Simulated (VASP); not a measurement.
# GdMg (Pm-3m) in VASP: single point with LDA+U

Aim: the single point of GdMg with LDA+U.

Program: VASP 6.6.1. These are calculated values, not measurements. Logs are shortened: lines on timing, memory, paths and dates and some standing lists are left out, and cuts for length are marked.

**1. The structure**

The structure is cubic, space group Pm-3m (No. 221). Conventional cell: a = 3.824 Å, b = 3.824 Å, c = 3.824 Å, α = 90.00°, β = 90.00°, γ = 90.00°. Mg (site symmetry m-3m) is surrounded by 8 Gd at 3.31 Å. Gd (site symmetry m-3m) has 8 Mg at 3.31 Å as nearest neighbours.

**2. Single point, LDA+U, collinear spin, typed start**

The input, INCAR:

```
PREC = Accurate
ENCUT = 520
EDIFF = 1E-6
ISMEAR = -1
SIGMA = 0.1
LREAL = False
LASPH = True
NELM = 150
ALGO = Normal
ISIF = 2
LWAVE = False
LCHARG = False
ISPIN = 2
MAGMOM = 0 0 7 7
LORBIT = 11
LMAXMIX = 6
LDAU = True
LDAUTYPE = 2
LDAUL = -1 3
LDAUU = 0 4.4
LDAUJ = 0 0
LDAUPRINT = 1
GGA = CA
NBANDS = 32
```

The input, KPOINTS:

```
Automatic mesh
0
Gamma
  7 7 4
```

The input, POSCAR:

```
GdMg
1.0
    3.8240000000      0.0000000000      0.0000000000
    0.0000000000      3.8240000000      0.0000000000
    0.0000000000      0.0000000000      7.6480000000
Mg Gd
2 2
Direct
    0.5000000000      0.5000000000      0.2500000000
    0.5000000000      0.5000000000      0.7500000000
    0.0000000000      0.0000000000      0.0000000000
    0.0000000000      0.0000000000      0.5000000000
```

Potentials or basis: VASP PAW PBE potentials, release 64 (Mg, Gd).

The run is started by

```
cat potpaw_PBE.64/Mg/POTCAR potpaw_PBE.64/Gd/POTCAR > POTCAR
mpirun -np 1 vasp_std > vasp.out
```

OUTCAR:

```text
PREC = Accurate
   ENCUT = 520
   EDIFF = 1E-6
   ISMEAR = -1
   LREAL = False
   LASPH = True
   NELM = 150
   ISIF = 2
   ISPIN = 2
   LORBIT = 11
   GGA = CA

 ion  position               nearest neighbor table
   1  0.500  0.500  0.250-   3 3.31   4 3.31   3 3.31   4 3.31   3 3.31   4 3.31   3 3.31   4 3.31

   2  0.500  0.500  0.750-   3 3.31   4 3.31   3 3.31   4 3.31   3 3.31   4 3.31   3 3.31   4 3.31

   3  0.000  0.000  0.000-   1 3.31   2 3.31   1 3.31   2 3.31   1 3.31   2 3.31   1 3.31   2 3.31

   4  0.000  0.000  0.500-   1 3.31   2 3.31   1 3.31   2 3.31   1 3.31   2 3.31   1 3.31   2 3.31

  LATTYP: Found a simple tetragonal cell.
 ALAT       =     3.8240000000
 C/A-ratio  =     2.0000000000

  Lattice vectors:

 A1 = (   3.8240000000,   0.0000000000,   0.0000000000)
 A2 = (   0.0000000000,   3.8240000000,   0.0000000000)
 A3 = (   0.0000000000,   0.0000000000,   7.6480000000)

Analysis of symmetry for initial positions (statically):
=====================================================================
 Subroutine PRICEL returns following result:

  LATTYP: Found a simple cubic cell.
 ALAT       =     3.8240000000
[... 12 lines left out ...]
 Subroutine GETGRP returns: Found 16 space group operations
 (whereof 16 operations were pure point group operations)
 out of a pool of 16 trial point group operations.

The static configuration has the point symmetry D_4h.

Analysis of symmetry for dynamics (positions and initial velocities):
=====================================================================
 Subroutine PRICEL returns following result:

  LATTYP: Found a simple cubic cell.
 ALAT       =     3.8240000000
[... 12 lines left out ...]
 Subroutine GETGRP returns: Found 16 space group operations
 (whereof 16 operations were pure point group operations)
 out of a pool of 16 trial point group operations.

The dynamic configuration has the point symmetry D_4h.

Analysis of structural, dynamic, and magnetic symmetry:
=====================================================================
 Subroutine PRICEL returns following result:

  LATTYP: Found a simple cubic cell.
 ALAT       =     3.8240000000
[... 12 lines left out ...]
 Subroutine GETGRP returns: Found 16 space group operations
 (whereof 16 operations were pure point group operations)
 out of a pool of 16 trial point group operations.

The overall configuration has the point symmetry D_4h.

 Subroutine INISYM returns: Found 16 space group operations
 (whereof 16 operations are pure point group operations),
 and found     2 'primitive' translations

----------------------------------------------------------------------------------------

                                     Primitive cell

  volume of cell :      55.9183

  direct lattice vectors                    reciprocal lattice vectors
     3.824000000  0.000000000  0.000000000     0.261506276  0.000000000  0.000000000
     0.000000000  3.824000000  0.000000000     0.000000000  0.261506276  0.000000000
[... 174 lines left out ...]
  0.0000  0.9888  0.0000 -0.0000 -0.0000  0.0000  0.0000
 -0.0004  0.0000  0.9895  0.0000 -0.0000  0.0000  0.0000
 -0.0000 -0.0000  0.0000  0.9890 -0.0000  0.0000 -0.0000
  0.0000 -0.0000 -0.0000 -0.0000  0.9895  0.0000  0.0004
 -0.0000  0.0000  0.0000  0.0000  0.0000  0.9897  0.0000
 -0.0000  0.0000  0.0000 -0.0000  0.0004  0.0000  0.9893

spin component  2

  0.0019 -0.0000 -0.0012 -0.0000 -0.0000  0.0000 -0.0000
 -0.0000  0.0007  0.0000 -0.0000  0.0000 -0.0000  0.0000
 -0.0012  0.0000  0.0026  0.0000 -0.0000 -0.0000 -0.0000
 -0.0000 -0.0000  0.0000  0.0010  0.0000 -0.0000  0.0000
 -0.0000  0.0000 -0.0000  0.0000  0.0026 -0.0000  0.0012
  0.0000 -0.0000 -0.0000 -0.0000 -0.0000  0.0035  0.0000
 -0.0000  0.0000 -0.0000  0.0000  0.0012  0.0000  0.0019

 occupancies and eigenvectors

  o =  0.0007  v =  0.0000  0.0000  0.0000  0.0000  0.0000  0.0000  0.0000 -0.0000 -1.0000 -0.0000  0.0000 -0.0000  0.0000 -0.0000      0.0000  0.0000  0.0000  0.0000  0.0000  0.0000  0.0000  0.0000  0.0000  0.0000  0.0000  0.0000  0.0000  0.0000
  o =  0.0010  v =  0.0000  0.0000  0.0000  0.0000  0.0000  0.0000  0.0000 -0.0000  0.0000 -0.0000  1.0000 -0.0000  0.0000  0.0000      0.0000  0.0000  0.0000  0.0000  0.0000  0.0000  0.0000  0.0000  0.0000  0.0000  0.0000  0.0000  0.0000  0.0000
  o =  0.0010  v =  0.0000  0.0000  0.0000  0.0000  0.0000  0.0000  0.0000  0.0000  0.0000  0.0000  0.0000  0.6140 -0.0000 -0.7893      0.0000  0.0000  0.0000  0.0000  0.0000  0.0000  0.0000  0.0000  0.0000  0.0000  0.0000  0.0000  0.0000  0.0000
  o =  0.0010  v =  0.0000  0.0000  0.0000  0.0000  0.0000  0.0000  0.0000  0.7893 -0.0000  0.6140  0.0000 -0.0000  0.0000  0.0000      0.0000  0.0000  0.0000  0.0000  0.0000  0.0000  0.0000  0.0000  0.0000  0.0000  0.0000  0.0000  0.0000  0.0000
  o =  0.0035  v =  0.0000  0.0000  0.0000  0.0000  0.0000  0.0000  0.0000  0.0000  0.0000 -0.0000  0.0000 -0.0000 -1.0000 -0.0000      0.0000  0.0000  0.0000  0.0000  0.0000  0.0000  0.0000  0.0000  0.0000  0.0000  0.0000  0.0000  0.0000  0.0000
  o =  0.0035  v =  0.0000  0.0000  0.0000  0.0000  0.0000  0.0000  0.0000 -0.0000 -0.0000  0.0000 -0.0000 -0.7893  0.0000 -0.6140      0.0000  0.0000  0.0000  0.0000  0.0000  0.0000  0.0000  0.0000  0.0000  0.0000  0.0000  0.0000  0.0000  0.0000
  o =  0.0035  v =  0.0000  0.0000  0.0000  0.0000  0.0000  0.0000  0.0000  0.6140  0.0000 -0.7893 -0.0000 -0.0000  0.0000 -0.0000      0.0000  0.0000  0.0000  0.0000  0.0000  0.0000  0.0000  0.0000  0.0000  0.0000  0.0000  0.0000  0.0000  0.0000
  o =  0.9888  v =  0.0000 -1.0000 -0.0000  0.0000  0.0000  0.0000 -0.0000  0.0000  0.0000  0.0000  0.0000  0.0000  0.0000  0.0000      0.0000  0.0000  0.0000  0.0000  0.0000  0.0000  0.0000  0.0000  0.0000  0.0000  0.0000  0.0000  0.0000  0.0000
  o =  0.9890  v =  0.0000 -0.0000  0.0000 -1.0000  0.0000  0.0000 -0.0000  0.0000  0.0000  0.0000  0.0000  0.0000  0.0000  0.0000      0.0000  0.0000  0.0000  0.0000  0.0000  0.0000  0.0000  0.0000  0.0000  0.0000  0.0000  0.0000  0.0000  0.0000
  o =  0.9890  v = -0.7896  0.0000 -0.6136 -0.0000  0.0000 -0.0000 -0.0000  0.0000  0.0000  0.0000  0.0000  0.0000  0.0000  0.0000      0.0000  0.0000  0.0000  0.0000  0.0000  0.0000  0.0000  0.0000  0.0000  0.0000  0.0000  0.0000  0.0000  0.0000
  o =  0.9890  v =  0.0000  0.0000  0.0000  0.0000  0.6136  0.0000 -0.7896  0.0000  0.0000  0.0000  0.0000  0.0000  0.0000  0.0000      0.0000  0.0000  0.0000  0.0000  0.0000  0.0000  0.0000  0.0000  0.0000  0.0000  0.0000  0.0000  0.0000  0.0000
  o =  0.9897  v = -0.6136  0.0000  0.7896  0.0000 -0.0000  0.0000  0.0000  0.0000  0.0000  0.0000  0.0000  0.0000  0.0000  0.0000      0.0000  0.0000  0.0000  0.0000  0.0000  0.0000  0.0000  0.0000  0.0000  0.0000  0.0000  0.0000  0.0000  0.0000
  o =  0.9897  v =  0.0000 -0.0000 -0.0000  0.0000  0.7896 -0.0000  0.6136  0.0000  0.0000  0.0000  0.0000  0.0000  0.0000  0.0000      0.0000  0.0000  0.0000  0.0000  0.0000  0.0000  0.0000  0.0000  0.0000  0.0000  0.0000  0.0000  0.0000  0.0000
  o =  0.9897  v =  0.0000 -0.0000  0.0000 -0.0000 -0.0000 -1.0000 -0.0000  0.0000  0.0000  0.0000  0.0000  0.0000  0.0000  0.0000      0.0000  0.0000  0.0000  0.0000  0.0000  0.0000  0.0000  0.0000  0.0000  0.0000  0.0000  0.0000  0.0000  0.0000

 number of electron      40.0000011 magnetization      15.2175738

 Free energy of the ion-electron system (eV)
  ---------------------------------------------------
  ext. energy  EPLUGINS =         0.00000000
  ---------------------------------------------------
  free energy    TOTEN  =       -26.63154164 eV

  energy without entropy =      -26.50900888  energy(sigma->0) =      -26.57027526

 E-fermi :   2.5136     XC(G=0):  -9.6286

 val. band max:        2.5067826333   @ k =   0.0000   0.0000   0.0000
 cond. band min:       2.5408088801   @ k =   0.4286   0.1429   0.0000
 fundamental gap:      0.0340262468
 Fermi energy:         2.5135970891

 spin component 1

 k-point     1 :       0.0000    0.0000    0.0000
  band No.  band energies     occupation
      1     -42.7928      1.00000
      2     -42.7830      1.00000
      3     -20.4137      1.00000
      4     -20.1919      1.00000
      5     -20.1909      1.00000
      6     -20.1909      1.00000
[... 1673 lines left out ...]
     31       4.7771      0.00000
     32       4.7771      0.00000

 [... further k-points ...]

------------------------ aborting loop because EDIFF is reached ----------------------------------------

  FORCE on cell =-STRESS in cart. coord.  units (eV):
  Direction    XX          YY          ZZ          XY          YZ          ZX
  --------------------------------------------------------------------------------------
  -------------------------------------------------------------------------------------
  Total       -2.1197415     -2.1197415     -2.1312293      0.0000000      0.0000000      0.0000000
  in kB      -30.3675555    -30.3675555    -30.5321315      0.0000000      0.0000000      0.0000000
  external PRESSURE =     -30.4224141 kB  Pullay stress =       0.0000000 kB

 VOLUME and BASIS-vectors are now :
 -----------------------------------------------------------------------------
  energy-cutoff  :      520.00
  volume of cell :      111.84
      direct lattice vectors                 reciprocal lattice vectors
     3.824000000  0.000000000  0.000000000     0.261506276  0.000000000  0.000000000
     0.000000000  3.824000000  0.000000000     0.000000000  0.261506276  0.000000000
     0.000000000  0.000000000  7.648000000     0.000000000  0.000000000  0.130753138

 POSITION                                       TOTAL-FORCE (eV/Angst)
 -----------------------------------------------------------------------------------
      1.91200      1.91200      1.91200         0.000000     -0.000000     -0.000000
      1.91200      1.91200      5.73600        -0.000000     -0.000000     -0.000000
      0.00000      0.00000      0.00000        -0.000000      0.000000      0.000000
      0.00000      0.00000      3.82400        -0.000000      0.000000      0.000000
 -----------------------------------------------------------------------------------
    total drift:                               -0.000000     -0.000000      0.000000

  FREE ENERGIE OF THE ION-ELECTRON SYSTEM (eV)
  ---------------------------------------------------
  free  energy   TOTEN  =       -26.6315416389 eV

  energy  without entropy=      -26.5090088778  energy(sigma->0) =      -26.57027526

 total charge

# of ion       s       p       d       f       tot
--------------------------------------------------
    1        0.239   0.134   0.011   0.000   0.384
    2        0.239   0.134   0.011   0.000   0.384
    3        2.053   5.544   0.599   6.934  15.130
    4        2.053   5.544   0.599   6.934  15.130
--------------------------------------------------
tot          4.585  11.355   1.219  13.868  31.027

 magnetization (x)

# of ion       s       p       d       f       tot
--------------------------------------------------
    1       -0.010   0.011   0.002   0.000   0.003
    2       -0.010   0.011   0.002   0.000   0.003
    3        0.003  -0.050   0.196   6.906   7.054
    4        0.003  -0.050   0.196   6.906   7.054
--------------------------------------------------
tot         -0.014  -0.079   0.396  13.812  14.115
```

Run time: 3.6 min. Hardware: 1 thread of Intel Xeon Platinum 8559C (Emerald Rapids), shared host; peak memory 0.31 GiB.

What came out:

- Free energy: -26.6315 eV
- Pressure: -3.0 GPa
- Band gap on the k mesh: none (metal or under the smearing width)
- Net moment: 15.22 μB per cell
- Site moments: Mg +0.00; Gd +7.05 μB
- Valence electrons inside the program's atomic spheres: Mg 0.38; Gd 15.13

Eigenvalues of the final occupation matrices:
```csv
site,spin,trace,eigenvalues
site 3 f,1,6.93,0.99 0.99 0.99 0.99 0.99 0.99 0.99
site 3 f,2,0.01,0.00 0.00 0.00 0.00 0.00 0.00 0.00
site 4 f,1,6.93,0.99 0.99 0.99 0.99 0.99 0.99 0.99
site 4 f,2,0.01,0.00 0.00 0.00 0.00 0.00 0.00 0.00
```

Caveat: the PAW data sets were made with another functional, which shifts forces and pressure a little; spin-orbit coupling is left out, which moves the levels of the heavy elements.
